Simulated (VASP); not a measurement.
# InAu3 (P-6m2) in VASP: notebook

The runs below take InAu3 through single point, with PBEsol.

Program: VASP 6.6.1. These are calculated values, not measurements. Logs are shortened: lines on timing, memory, paths and dates and some standing lists are left out, and cuts for length are marked.

### 1 The cell of the first run

Symmetry: P-6m2, No. 187, hexagonal system. Conventional cell: a = 3.096 Å, b = 3.096 Å, c = 8.873 Å, α = 90.00°, β = 90.00°, γ = 120.00°. Within 3.7 Å of Au (site symmetry 3m) lie 3 In at 2.84 Å and 9 Au at 2.86 to 3.10 Å. Within 3.8 Å of Au (site symmetry -6m2) lie 12 Au at 2.86 to 3.10 Å. Within 3.7 Å of In (site symmetry -6m2) lie 6 Au at 2.84 Å and 6 In at 3.10 Å.

### 2 Single point, PBEsol (18.41 Å³/atom)

INCAR reads:

```
SYSTEM = InAu3
ALGO = Normal ; EDIFF = 1E-6
ENCUT = 520 ; GGA = PS
ISIF = 2 ; ISMEAR = -1
LASPH = .True. ; LCHARG = .False.
LREAL = .False. ; LWAVE = .False.
NBANDS = 31 ; NELM = 100
PREC = Accurate ; SIGMA = 0.05
```

KPOINTS reads:

```
k-points
0
Gamma
  10 10 3
  0 0 0
```

POSCAR reads:

```
InAu3
1.0
    3.0960698634      0.0000000000      0.0000000000
   -1.5480349317      2.6812751536      0.0000000000
    0.0000000000      0.0000000000      8.8726746486
Au In
3 1
Direct
    0.3333333333      0.6666666667      0.7516050000
    0.3333333333      0.6666666667      0.2483950000
    0.6666666667      0.3333333333      0.5000000000
    0.6666666667      0.3333333333      0.0000000000
```

Potentials or basis: VASP PAW PBE potentials, release 64 (Au, In_d).

On the command line:

```sh
$ cat potpaw_PBE.64/Au/POTCAR potpaw_PBE.64/In_d/POTCAR > POTCAR
$ mpirun -np 1 vasp_std > vasp.out
```

OUTCAR:

```text
SYSTEM = InAu3
   EDIFF = 1E-6
   ENCUT = 520
   GGA = PS
   ISIF = 2
   ISMEAR = -1
   LASPH = .True.
   LREAL = .False.
   NELM = 100
   PREC = Accurate

 ion  position               nearest neighbor table
   1  0.333  0.667  0.752-   4 2.84   4 2.84   4 2.84   3 2.86   3 2.86   3 2.86
   2  0.333  0.667  0.248-   4 2.84   4 2.84   4 2.84   3 2.86   3 2.86   3 2.86
   3  0.667  0.333  0.500-   1 2.86   2 2.86   1 2.86   2 2.86   1 2.86   2 2.86
   4  0.667  0.333  0.000-   1 2.84   2 2.84   1 2.84   2 2.84   1 2.84   2 2.84

  LATTYP: Found a hexagonal cell.
 ALAT       =     3.0960698634
 C/A-ratio  =     2.8657863162

  Lattice vectors:

 A1 = (   3.0960698634,   0.0000000000,   0.0000000000)
 A2 = (  -1.5480349317,   2.6812751536,   0.0000000000)
 A3 = (   0.0000000000,   0.0000000000,   8.8726746486)

Analysis of symmetry for initial positions (statically):
=====================================================================
 Subroutine PRICEL returns:
 Original cell was already a primitive cell.

 Routine SETGRP: Setting up the symmetry group for a
 hexagonal supercell.

 Subroutine GETGRP returns: Found 12 space group operations
 (whereof 12 operations were pure point group operations)
 out of a pool of 24 trial point group operations.

The static configuration has the point symmetry D_3h.

Analysis of symmetry for dynamics (positions and initial velocities):
=====================================================================
 Subroutine PRICEL returns:
 Original cell was already a primitive cell.

 Routine SETGRP: Setting up the symmetry group for a
 hexagonal supercell.

 Subroutine GETGRP returns: Found 12 space group operations
 (whereof 12 operations were pure point group operations)
 out of a pool of 24 trial point group operations.

The dynamic configuration has the point symmetry D_3h.

 Subroutine INISYM returns: Found 12 space group operations
 (whereof 12 operations are pure point group operations),
 and found     1 'primitive' translations

----------------------------------------------------------------------------------------

                                     Primitive cell

  volume of cell :      73.6558

[... 86 lines left out ...]
   ISPIN  =      1    spin polarized calculation?
   LNONCOLLINEAR =      F non collinear calculations
   LSORBIT =      F    spin-orbit coupling
   LASPH  =      T    aspherical Exc in radial PAW
   ENCUT  =  520.0 eV  38.22 Ry    6.18 a.u.   5.76  5.76 16.50*2*pi/ulx,y,z
   NELM   =    100;   NELMIN=  2; NELMDL= -5     # of ELM steps
   EDIFF  = 0.1E-05   stopping-criterion for ELM
   LREAL  =      F    real-space projection
   EDIFFG = 0.1E-04   stopping-criterion for IOM
   NSW    =      0    number of steps for IOM
   IBRION =     -1    ionic relax: 0-MD 1-quasi-New 2-CG
   NFREE  =      0    steps in history (QN), initial steepest desc. (CG)
   ISIF   =      2    stress and relaxation
   ISYM   =      2    0-nonsym 1-usesym 2-fastsym
   POTIM  = 0.5000    time-step for ionic-motion
   TEBEG  =    0.0;   TEEND  =   0.0 temperature during run
   PSTRESS=    0.0 pullay stress
   NELECT =      46.0000    total number of electrons
   NUPDOWN=      -1.0000    fix difference up-down
   EMIN   =  10.00;   EMAX   =-10.00  energy-range for DOS
   EFERMI =   0.00;   METHOD = LEGACY
   ISMEAR =    -1;   SIGMA  =   0.05  broadening in eV -4-tet -1-fermi 0-gaus
   EFERMI_NEDOS =   21; number of points for ismear=-14 and -15
   IALGO  =     38    algorithm
   IMIX   =      4    mixing-type and parameters
     AMIX     =   0.40;   BMIX     =  1.00
     AMIX_MAG =   1.60;   BMIX_MAG =  1.00
  volume/ion in A,a.u.               =      18.41       124.26
  Fermi-wavevector in a.u.,A,eV,Ry     =   1.399346  2.644381 26.642522  1.958170
  Thomas-Fermi vector in A             =   2.522415
   LORBIT       =      0    0 simple, 1 ext, 2 COOP (PROOUT), +10 PAW based schemes
   GGA     = PS    functional components
   LHFCALC =     F    Hartree Fock is set to
   AEXX    =    0.0000 exact exchange contribution
   IVDW    =     0    specifies the selected vdW correction
   LEPSILON=     F    determine dielectric tensor
   LRPA    =     F    only Hartree local field effects (RPA)
 non-spin polarized calculation
  energy-cutoff  :      520.00
  volume of cell :       73.66
 maximum number of plane-waves:      2002
 NGX is ok and might be reduce to    24
   NGX = 11   NGY = 11   NGZ = 33

 number of electron      46.0000000 magnetization

 Free energy of the ion-electron system (eV)
  ---------------------------------------------------
  ext. energy  EPLUGINS =         0.00000000
  ---------------------------------------------------
  free energy    TOTEN  =       -14.76411720 eV

  energy without entropy =      -14.75818019  energy(sigma->0) =      -14.76114870

 E-fermi :   9.3783     XC(G=0): -12.3619

 val. band max:        9.3247778567   @ k =   0.5000  -0.0000   0.0000
 cond. band min:       9.4071876275   @ k =   0.5000  -0.0000   0.3333
 fundamental gap:      0.0824097707
 Fermi energy:         9.3783234831

 k-point     1 :       0.0000    0.0000    0.0000
  band No.  band energies     occupation
      1      -5.9170      2.00000
      2      -5.8552      2.00000
      3      -5.8552      2.00000
      4      -5.4890      2.00000
      5      -5.4890      2.00000
      6      -1.4550      2.00000
[... 805 lines left out ...]
     30      16.8619      0.00000
     31      18.5901      0.00000

 [... further k-points ...]

------------------------ aborting loop because EDIFF is reached ----------------------------------------

  FORCE on cell =-STRESS in cart. coord.  units (eV):
  Direction    XX          YY          ZZ          XY          YZ          ZX
  --------------------------------------------------------------------------------------
  -------------------------------------------------------------------------------------
  Total       -0.4232928     -0.4232928     -0.1762097      0.0000000      0.0000000      0.0000000
  in kB       -9.2075656     -9.2075656     -3.8329543      0.0000000      0.0000000      0.0000000
  external PRESSURE =      -7.4160285 kB  Pullay stress =       0.0000000 kB

 VOLUME and BASIS-vectors are now :
 -----------------------------------------------------------------------------
  energy-cutoff  :      520.00
  volume of cell :       73.66
      direct lattice vectors                 reciprocal lattice vectors
     3.096069863  0.000000000  0.000000000     0.322990128  0.186478437  0.000000000
    -1.548034932  2.681275154  0.000000000     0.000000000  0.372956874  0.000000000
     0.000000000  0.000000000  8.872674649     0.000000000  0.000000000  0.112705586

 POSITION                                       TOTAL-FORCE (eV/Angst)
 -----------------------------------------------------------------------------------
     -0.00000      1.78752      6.66875        -0.000000     -0.000000     -0.175652
     -0.00000      1.78752      2.20393        -0.000000      0.000000      0.175652
      1.54803      0.89376      4.43634         0.000000     -0.000000     -0.000000
      1.54803      0.89376      0.00000         0.000000     -0.000000     -0.000000
 -----------------------------------------------------------------------------------
    total drift:                                0.000000     -0.000000      0.000000

  FREE ENERGIE OF THE ION-ELECTRON SYSTEM (eV)
  ---------------------------------------------------
  free  energy   TOTEN  =       -14.7641172016 eV

  energy  without entropy=      -14.7581801933  energy(sigma->0) =      -14.76114870
```

stdout:

```text
POSCAR found type information on POSCAR AuIn
 POSCAR found :  2 types and       4 ions
 scaLAPACK will be used
 -----------------------------------------------------------------------------
|                                                                             |
|                                                                             |
|     You enforced a specific xc type in the INCAR file but a different       |
|     I HOPE YOU KNOW WHAT YOU ARE DOING!                                     |
|                                                                             |
 -----------------------------------------------------------------------------

 LDA part: xc-table for (Slater+PW92), standard interpolation
 POSCAR, INCAR and KPOINTS ok, starting setup
 FFT: planning ... GRIDC
 FFT: planning ... GRID_SOFT
 FFT: planning ... GRID
 WAVECAR not read
 entering main loop
```

It took 48 s on 1 thread of Intel Xeon 8259CL, shared host; peak memory 0.22 GiB.

What came out:

- Free energy: -14.7641 eV
- Pressure: -0.7 GPa
- Largest force: 0.176 eV/Å
- Band gap on the k mesh: zero (bands 23 and 24 overlap by 3.33 eV)

Forces in eV/Å, atoms in the order of the input:
```
Au   0.000  0.000 -0.176
Au   0.000  0.000  0.176
Au   0.000  0.000  0.000
In   0.000  0.000  0.000
```

Caveat: the PAW data sets were made with another functional, which shifts forces and pressure a little; spin-orbit coupling is left out, which moves the levels of the heavy elements.

[end of part 1 of 2]
